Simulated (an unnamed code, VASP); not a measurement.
**MgP4O11 (glassy 67P2O5-33MgO (mol %)): VASP beside the unnamed code**

One calculation is typed for both programs; each brings its own data sets and cutoff. How far apart do they land? The cell is taken from a series of runs on this material, whose earlier steps may have relaxed or scaled it; both programs get it as it stands.

Program: the unnamed code. Level of theory: plane waves, with VASP 6.6.1 beside it; single point at RPBE. Results are calculated unless marked as measured.

## (1) The starting structure

The cell holds 80 atoms: 20 P, 5 Mg and 55 O. Cell: a = 10.137 Å, b = 10.137 Å, c = 10.137 Å, α = 90.0°, β = 90.0°, γ = 90.0°. As first built, before any earlier steps moved the atoms: 80 atoms (20 P, 5 Mg, 55 O) placed at random at 2.58 g/cm^3, melted at 4000 K for 10 ps at fixed volume with the Morse and Coulomb pair potential with partial charges (Pedone, Malavasi, Menziani, Cormack and Segre, J. Phys. Chem. B 110, 11780 (2006)). Quenched from 4000 K to 300 K at 25 K/ps and fixed volume, held 5 ps.

## (2) the unnamed code: single point, RPBE

The unnamed code runs on its default PAW (the set named soft_2) files.

With cell and atoms fixed, the geometry can't cause a difference; cores, projectors, grids and the points listed under the comparison can.

Contents of input.yaml:

```yaml
crystal:
  lattice:
    - [10.137, 0.0, 0.0]
    - [0.0, 10.137, 0.0]
    - [0.0, 0.0, 10.137]
  atoms:
    - { symbol: P, position: [0.13193, 0.98076, 0.70962] }
    - { symbol: P, position: [0.44008, 0.05082, 0.99187] }
    - { symbol: P, position: [0.4052, 0.89394, 0.62467] }
    - { symbol: P, position: [0.98042, 0.88024, 0.45218] }
    - { symbol: P, position: [0.30632, 0.2372, 0.35936] }
    - { symbol: P, position: [0.27577, 0.62384, 0.65147] }
    - { symbol: P, position: [0.72776, 0.61152, 0.73612] }
    - { symbol: P, position: [0.19273, 0.15937, 0.10224] }
    - { symbol: P, position: [0.95611, 0.32278, 0.06205] }
    - { symbol: P, position: [0.49748, 0.25903, 0.79418] }
    - { symbol: P, position: [0.45755, 0.43903, 0.04115] }
    - { symbol: P, position: [0.40191, 0.52924, 0.40684] }
    - { symbol: P, position: [0.72767, 0.06986, 0.39889] }
    - { symbol: P, position: [0.4598, 0.98001, 0.34226] }
    - { symbol: P, position: [0.75142, 0.17311, 0.68127] }
    - { symbol: P, position: [0.69281, 0.49303, 0.46016] }
    - { symbol: P, position: [0.65742, 0.68462, 0.06939] }
    - { symbol: P, position: [0.96566, 0.50309, 0.84658] }
    - { symbol: P, position: [0.01901, 0.7875, 0.93396] }
    - { symbol: P, position: [0.95966, 0.46088, 0.33601] }
    - { symbol: Mg, position: [0.67612, 0.22794, 0.13473] }
    - { symbol: Mg, position: [0.13617, 0.71775, 0.22822] }
    - { symbol: Mg, position: [0.43373, 0.77048, 0.05588] }
    - { symbol: Mg, position: [0.07165, 0.2877, 0.62049] }
    - { symbol: Mg, position: [0.70442, 0.88849, 0.82579] }
    - { symbol: O, position: [0.37308, 0.92395, 0.95907] }
    - { symbol: O, position: [0.0783, 0.95596, 0.56521] }
    - { symbol: O, position: [0.28622, 0.96905, 0.70544] }
    - { symbol: O, position: [0.55324, 0.55284, 0.39817] }
    - { symbol: O, position: [0.50439, 0.11936, 0.8721] }
    - { symbol: O, position: [0.59969, 0.79748, 0.97339] }
    - { symbol: O, position: [0.05573, 0.86975, 0.32732] }
    - { symbol: O, position: [0.83984, 0.23846, 0.01886] }
    - { symbol: O, position: [0.39783, 0.89489, 0.23518] }
    - { symbol: O, position: [0.92263, 0.75226, 0.48633] }
    - { symbol: O, position: [0.67502, 0.35406, 0.50058] }
    - { symbol: O, position: [0.75259, 0.17137, 0.3004] }
    - { symbol: O, position: [0.96118, 0.46646, 0.99851] }
    - { symbol: O, position: [0.82409, 0.48789, 0.77894] }
    - { symbol: O, position: [0.07941, 0.11577, 0.74769] }
    - { symbol: O, position: [0.41952, 0.12734, 0.32374] }
    - { symbol: O, position: [0.5613, 0.08633, 0.09068] }
    - { symbol: O, position: [0.31597, 0.47456, 0.07665] }
    - { symbol: O, position: [0.61836, 0.97251, 0.34195] }
    - { symbol: O, position: [0.03343, 0.39038, 0.44355] }
    - { symbol: O, position: [0.05712, 0.42003, 0.76958] }
    - { symbol: O, position: [0.49842, 0.37676, 0.89213] }
    - { symbol: O, position: [0.52502, 0.3414, 0.13429] }
    - { symbol: O, position: [0.38461, 0.3661, 0.38389] }
    - { symbol: O, position: [0.78711, 0.62567, 0.03745] }
    - { symbol: O, position: [0.30456, 0.58109, 0.7881] }
    - { symbol: O, position: [0.75929, 0.06794, 0.78559] }
    - { symbol: O, position: [0.32133, 0.16034, 0.01356] }
    - { symbol: O, position: [0.64633, 0.26862, 0.73473] }
    - { symbol: O, position: [0.59381, 0.57539, 0.75233] }
    - { symbol: O, position: [0.02414, 0.56646, 0.26641] }
    - { symbol: O, position: [0.01882, 0.64299, 0.85795] }
    - { symbol: O, position: [0.53278, 0.92871, 0.68605] }
    - { symbol: O, position: [0.40072, 0.9505, 0.48409] }
    - { symbol: O, position: [0.39329, 0.24869, 0.68851] }
    - { symbol: O, position: [0.59292, 0.7273, 0.19866] }
    - { symbol: O, position: [0.86514, 0.00313, 0.40594] }
    - { symbol: O, position: [0.90687, 0.87363, 0.96007] }
    - { symbol: O, position: [0.67564, 0.09591, 0.54456] }
    - { symbol: O, position: [0.12945, 0.76855, 0.03564] }
    - { symbol: O, position: [0.22837, 0.25964, 0.21943] }
    - { symbol: O, position: [0.21718, 0.19462, 0.4649] }
    - { symbol: O, position: [0.8667, 0.2533, 0.63811] }
    - { symbol: O, position: [0.80954, 0.50529, 0.35657] }
    - { symbol: O, position: [0.93207, 0.34322, 0.21301] }
    - { symbol: O, position: [0.11331, 0.84189, 0.79761] }
    - { symbol: O, position: [0.35962, 0.50919, 0.56309] }
    - { symbol: O, position: [0.54368, 0.56882, 0.02188] }
    - { symbol: O, position: [0.31389, 0.59253, 0.30827] }
    - { symbol: O, position: [0.79019, 0.74169, 0.73381] }
    - { symbol: O, position: [0.39216, 0.73877, 0.60663] }
    - { symbol: O, position: [0.13677, 0.02441, 0.11867] }
    - { symbol: O, position: [0.73589, 0.60407, 0.55708] }
    - { symbol: O, position: [0.15285, 0.64237, 0.57428] }
    - { symbol: O, position: [0.09862, 0.26509, 0.02633] }
kpoints:
  mp_grid: { grid: [1, 1, 1] }
hamiltonian:
  xc: rpbe
scf:
  occupations: { method: fixed }
output:
  forces: true
  stress: true
  populations: true
  dos:
    method: { smearing: { sigma: 0.15 } }
    de: 0.1
    projected: { site_lists: { Mg: [Mg], O: [O], P: [P] } }
  eigenvalues: true
  write_density: true
  write_potential: true
  volumetric_format: npy
```

Launch:

```
dft run input.yaml --threads 4 --pin off --max-ram 8192MiB --backend cpu --events-out ev --progress --plain --runs-dir out
```

Numbers of over 12 decimals in the logs are rounded to 6 here.

The program printed:

```text
Engine: dft, x86_64-unknown-linux-gnu
Pseudopotentials: kind: paw
Pseudopotential: P, paw, valence charge 5, recommended cutoff 420 eV (normal), P.paw
Pseudopotential: Mg, paw, valence charge 10, recommended cutoff 420 eV (normal), Mg.paw
Pseudopotential: O, paw, valence charge 6, recommended cutoff 420 eV (normal), O.paw
Functional definition: RPBE
  parameter kappa = 0.804
  parameter beta = 0.066725
  exchange = rpbe_x(kappa = kappa, mu = beta*pi^2/3)
  correlation = pbe_c(beta = beta)
Crystal: 80 atoms, lattice volume = 1041.666 Å³
Basis set: ecut = 420 eV, 20341 PW (Γ), exchange–correlation on 144×144×144 points (8 copies of the dense FFT grid, shifted against one another)
Bands: 320, of which v1, the nominal top of the filled ones, is band 240 counted from 1 (239 counted from 0)
Symmetry: 1 space group operations
Space group: P1 (ITA 1), of the structure as read, at distance tolerance 1.0e-4 Å
k-points: 1
Non-local potential: P, projectors of the file, l = 0: 2, l = 1: 2, l = 2: 2
Non-local potential: Mg, projectors of the file, l = 0: 3, l = 1: 2, l = 2: 1
Non-local potential: O, projectors of the file, l = 0: 2, l = 1: 2, l = 2: 1
PAW form: soft (Blöchl's): semilocal exchange-correlation on the pseudo side does not see the compensation charge
PAW frozen core: P, regenerated for the run's functional, and the local potential with it (the file was generated under x = pbe(κ = 0.804, μ = 0.219515), c = pbe(β = 0.066725))
PAW frozen core: Mg, regenerated for the run's functional, and the local potential with it (the file was generated under x = pbe(κ = 0.804, μ = 0.219515), c = pbe(β = 0.066725))
PAW frozen core: O, regenerated for the run's functional, and the local potential with it (the file was generated under x = pbe(κ = 0.804, μ = 0.219515), c = pbe(β = 0.066725))
PAW one-centre angular grid: P, 110 points (default); XC on 64 Gauss nodes
PAW one-centre angular grid: Mg, 110 points (default); XC on 64 Gauss nodes
PAW one-centre angular grid: O, 110 points (default); XC on 64 Gauss nodes
Initial density: superposition of atomic densities (neutral atoms: chi_scale 0, normalization atom), corrected by the library's trained network
Initial wavefunctions: pseudopotential atomic-orbital guess
Functional: x = rpbe, c = pbe(β = 0.066725)
SCF iter   1: F=—  HF=-56139.041256 eV  |F-HF|=—  |Δ(HF+E_count)|=         —  Δρ=5.32e-3  dr2=2.66e-1  ethr=1.77e-3  ⟨swp⟩=6.0  Hψ=1259  notcnv=0  defer=78
preconditioner: auto → Resta (q_TF=auto, 2.398 Å⁻¹)  ε∞=3.2  [insulator: Δε(μ)=3.453 eV  Ē_g=16.149 eV  n_scr=250 (ndim 8)  ℏωp=24.1 eV  f_vac=0.156  ε∞_Penn≈3.2]
SCF iter   2: F=—  HF=-56139.013067 eV  |F-HF|=—  |Δ(HF+E_count)|=   2.82e-2  Δρ=2.73e-3  dr2=5.28e-2  ethr=5.54e-5  ⟨swp⟩=3.0  Hψ=600  notcnv=0  defer=78
SCF iter   3: F=—  HF=-56139.019758 eV  |F-HF|=—  |Δ(HF+E_count)|=   6.69e-3  Δρ=1.18e-3  dr2=1.58e-2  ethr=1.10e-5  ⟨swp⟩=3.0  Hψ=426  notcnv=0  defer=78
SCF iter   4: F=—  HF=-56139.021314 eV  |F-HF|=—  |Δ(HF+E_count)|=   1.56e-3  Δρ=4.45e-4  dr2=1.89e-3  ethr=3.29e-6  ⟨swp⟩=3.0  Hψ=436  notcnv=0  defer=78
SCF iter   5: F=—  HF=-56139.021434 eV  |F-HF|=—  |Δ(HF+E_count)|=   1.20e-4  Δρ=1.72e-4  dr2=2.65e-4  ethr=3.93e-7  ⟨swp⟩=3.0  Hψ=449  notcnv=0  defer=78
SCF iter   6: F=—  HF=-56139.021647 eV  |F-HF|=—  |Δ(HF+E_count)|=   2.13e-4  Δρ=6.44e-5  dr2=3.87e-5  ethr=5.51e-8  ⟨swp⟩=3.0  Hψ=442  notcnv=0  defer=78
SCF iter   7: F=—  HF=-56139.023290 eV  |F-HF|=—  |Δ(HF+E_count)|=   1.64e-3  Δρ=2.79e-5  dr2=7.12e-6  ethr=8.06e-9  ⟨swp⟩=3.0  Hψ=562  notcnv=0  defer=78
SCF iter   8: F=—  HF=-56139.023293 eV  |F-HF|=—  |Δ(HF+E_count)|=   2.55e-6  Δρ=8.91e-6  dr2=8.45e-7  ethr=1.48e-9  ⟨swp⟩=3.0  Hψ=447  notcnv=0  defer=78
SCF iter   9: F=—  HF=-56139.023294 eV  |F-HF|=—  |Δ(HF+E_count)|=   8.53e-7  Δρ=4.20e-6  dr2=1.70e-7  ethr=1.76e-10  ⟨swp⟩=3.0  Hψ=485  notcnv=0  defer=78
SCF iter  10: F=-56139.023294 eV  HF=-56139.023294 eV  |F-HF|=1.34e-9  |Δ(HF+E_count)|=   7.45e-8  Δρ=1.71e-6  dr2=2.86e-8  ethr=2.08e-11  ⟨swp⟩=25.0  Hψ=3595  notcnv=0
SCF 1 converged in 10 iterations: F = -56139.023294 eV  dr2 = 2.86e-8
  greatest PAW one-centre occupation: 1.000 electrons in one spin orbital (limit 2), on the Mg atom at site 20 (counted from 0), in its partial waves of l = 0
SCF converged after 10 iterations
Free energy (F): -56139.023294 eV
Harris-Foulkes:  -56139.023294 eV  (|F-HF|=1.34e-9)
Internal energy: -56139.023294 eV  (E = F + TS)
E sigma→0 (E₀):  -56139.023294 eV
Fermi energy:    3.811929 eV
--- Per-component energies (eV) ---
  E_band       = -3884.155657
  E_kinetic    = 11704.844946
  E_local      = -37849.480834  (includes V_loc(G=0)·N_el)
  E_nonlocal   = 3661.096708
  E_hartree    = 13741.854602
  E_xc         = -5500.274737
  E_vxc        = -6644.650105  (∫ρ·V_xc dr)
  E_paw        = -21711.852028  (= ΣΔE_a)
  E_vpaw       = -2239.811867  (= ΣTr[D̂ρ^β])
  E_aug_tail   = 0.136048  (compensation charges beyond the density's cutoff)
  E_ewald      = -20183.459715
  E_core_change = -1.888284  (= ΣΔE_core)
  E_smearing   = -0.000000  (= −TS)
  E_closure    = 0.000000  (closes the sum)
  Σ components = -56139.023294   (vs F -56139.023294, Δ=0.00e0)
--- Forces (eV/Å), atoms counted from 1 ---
  atom   1  P     -2.64468974    -1.46599455     1.18865495
  atom   2  P      2.55200203     2.62143963     2.93997367
  atom   3  P      1.20136553    -1.67504243     2.78119488
  atom   4  P     -0.89687733    -1.01567202    -0.41132153
  atom   5  P     -0.00195451     0.91032284    -0.29566424
  atom   6  P      0.67573002    -1.62658719    -0.27966993
  atom   7  P      1.06009411    -1.14046004    -4.31567451
  atom   8  P     -1.10267356    -1.65903741    -0.52999202
  atom   9  P     -1.51904797    -0.93912764     0.49485132
  atom  10  P     -1.50045600    -0.35917846    -2.46907674
  atom  11  P     -0.62336169     0.58255333     0.90997279
  atom  12  P     -2.08915778    -2.60787676     2.30737380
  atom  13  P      1.79170776    -0.39889403     2.50410381
  atom  14  P     -0.85670296    -2.15267985    -2.29332328
  atom  15  P      1.05483651    -1.39378128    -0.84358181
  atom  16  P      0.23306712    -0.69357465     2.63856700
  atom  17  P     -1.14557148     0.41539591     0.12824450
  atom  18  P      0.48921621    -0.65027633    -1.37342228
  atom  19  P      4.32388746    -0.01117377    -1.01610821
  atom  20  P     -0.34090984    -2.54546740     0.68848590
  atom  21  Mg     0.42569634     0.05204235    -0.26700791
  atom  22  Mg    -0.42014755     0.14639004     0.45412354
  atom  23  Mg    -0.98147263    -0.30004802     1.02717422
  atom  24  Mg    -0.58385029    -0.08766092    -0.16837787
[...]
atom  73  O     -0.89824387    -0.01147861    -0.06473226
  atom  74  O      0.43045191     1.30034088     0.54227515
  atom  75  O      1.03379445     2.09942924     1.55155049
  atom  76  O     -0.70632946     2.32366444     0.20403980
  atom  77  O      0.50055750     2.14630504     0.45076886
  atom  78  O     -0.31178231    -1.24022549     0.36455162
  atom  79  O      0.05528473     0.68102482     0.55506708
  atom  80  O     -0.48539542    -0.01452226    -0.06524978
  max |Σ_I F_I| component: 1.10e-4 eV/Å
--- Stress (GPa, compression-positive) ---
        2.200278       0.848460      -2.692790
        0.848457       4.448365      -1.773749
       -2.692789      -1.773750       3.068978
  P = ⅓ Tr σ = 3.2392 GPa (32.392 kbar)
--- Band table (eV) ---
  k-point 0: bands = [... 236 lower, 3.5118, 3.6467, 3.7395, 3.8119, 7.0707, 7.9780, 8.2488, 8.3551, ... 76 higher]
[... the rest is left out ...]
```

Run time: 9.5 s. Hardware: 4 threads of Intel Xeon 6975P-C (Granite Rapids), shared host; peak memory 1.3 GiB.

(Part 1 of 2 ends here.)

[Lines on the potential files, build, host, timing and source positions are cut from VASP's logs without a mark.]

[Logs are printed without paths, hosts, clocks, repeated set-up lines and the standing remarks that a program may print on its own settings, such as how far it seeks lower states.]

[Hosts, paths, dates, database ids (printed as entryN), source tags and the programs' standing remarks are cut or masked in the printed files.]
